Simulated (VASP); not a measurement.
## K15Te8 (a cell with a defect): single point with PBE

K15Te8 (a cell with a defect):

```
CELL_PARAMETERS angstrom
0.00000 8.15200 8.15200
8.15200 0.00000 8.15200
8.15200 8.15200 0.00000
ATOMIC_POSITIONS crystal
K 0.10497 0.14351 0.08808
K 0.35594 0.35431 0.34358
K 0.14837 0.06385 0.63481
K 0.41432 0.35489 0.93143
K 0.10883 0.61598 0.14173
K 0.34736 0.86930 0.40632
K 0.16670 0.60902 0.60891
K 0.36395 0.90397 0.85422
K 0.64465 0.07870 0.15692
K 0.85484 0.37382 0.41410
K 0.59256 0.13011 0.65529
K 0.83146 0.45460 0.86413
K 0.63464 0.59883 0.14124
K 0.89006 0.88429 0.35139
K 0.85732 0.88413 0.85013
Te 0.97468 0.99807 0.98626
Te 0.97158 0.99963 0.53446
Te 0.05808 0.47626 0.98010
Te 0.00244 0.48532 0.49549
Te 0.50067 0.01384 0.00382
Te 0.49511 0.99852 0.49344
Te 0.53210 0.50244 0.01014
Te 0.49287 0.51695 0.50240
```

| Property | Result |
| --- | --- |
| Program | VASP 6.6.1 |
| Task | single point |
| Functional | PBE |
| Potentials or basis | VASP PAW PBE potentials, release 64 (K_sv, Te) |
| Cutoff | 520 eV |
| k mesh | 1 × 1 × 1 |
| Occupations | fermi-dirac, width 0.05 eV |
| Spin | no spin polarisation |

```yaml
Largest_force: 1.857 eV/Å
Band_gap_on_the_k_mesh: 1.54 eV, direct
```

Forces on the atoms (eV/Å):
```
K   -0.040  0.330 -0.037
K    0.356  0.375  0.079
K    0.583 -0.285  0.211
K   -0.206 -0.619  0.222
K   -0.051 -0.196  0.292
K   -0.302 -0.041  0.310
K    0.265 -0.384 -0.676
K   -0.178  0.413 -0.254
K    0.021 -0.514  0.067
K   -0.069 -0.144 -0.108
K   -0.158 -0.460  0.355
K   -1.393  0.507  1.118
K    0.654  0.358  0.358
K    0.175  0.306 -0.446
K    0.466  0.885 -0.718
Te  -0.156  0.652  0.451
Te  -1.081 -0.941  0.525
Te   0.468 -0.442 -0.169
Te   0.322  0.326  0.354
Te  -0.084  0.068 -0.776
Te   0.248  0.418  0.073
Te   0.794 -1.033 -1.312
Te  -0.634  0.421  0.081
```

Levels at points of the mesh, in eV from the valence-band top:
```csv
k point,band 88,band 89,band 90,band 91,band 92,band 93,band 94,band 95,band 96,band 97
"(0.00, 0.00, 0.00)",-0.30,-0.27,-0.18,-0.13,0.00,1.54,2.50,2.58,2.64,3.20
```

Run time: 3.8 min on 1 thread of Intel(R) Xeon(R) 6975P-C (Granite Rapids), on a shared host, peak memory 1.2 GiB.

Caveat: the cell carries a net charge on a neutralising background, which shifts energy and pressure; the cell is charged against a uniform background, so pressure and absolute levels hang on convention; spin-orbit coupling is left out, which moves the levels of the heavy elements. A hybrid or GW would open this gap; PBE tends to underestimate it.
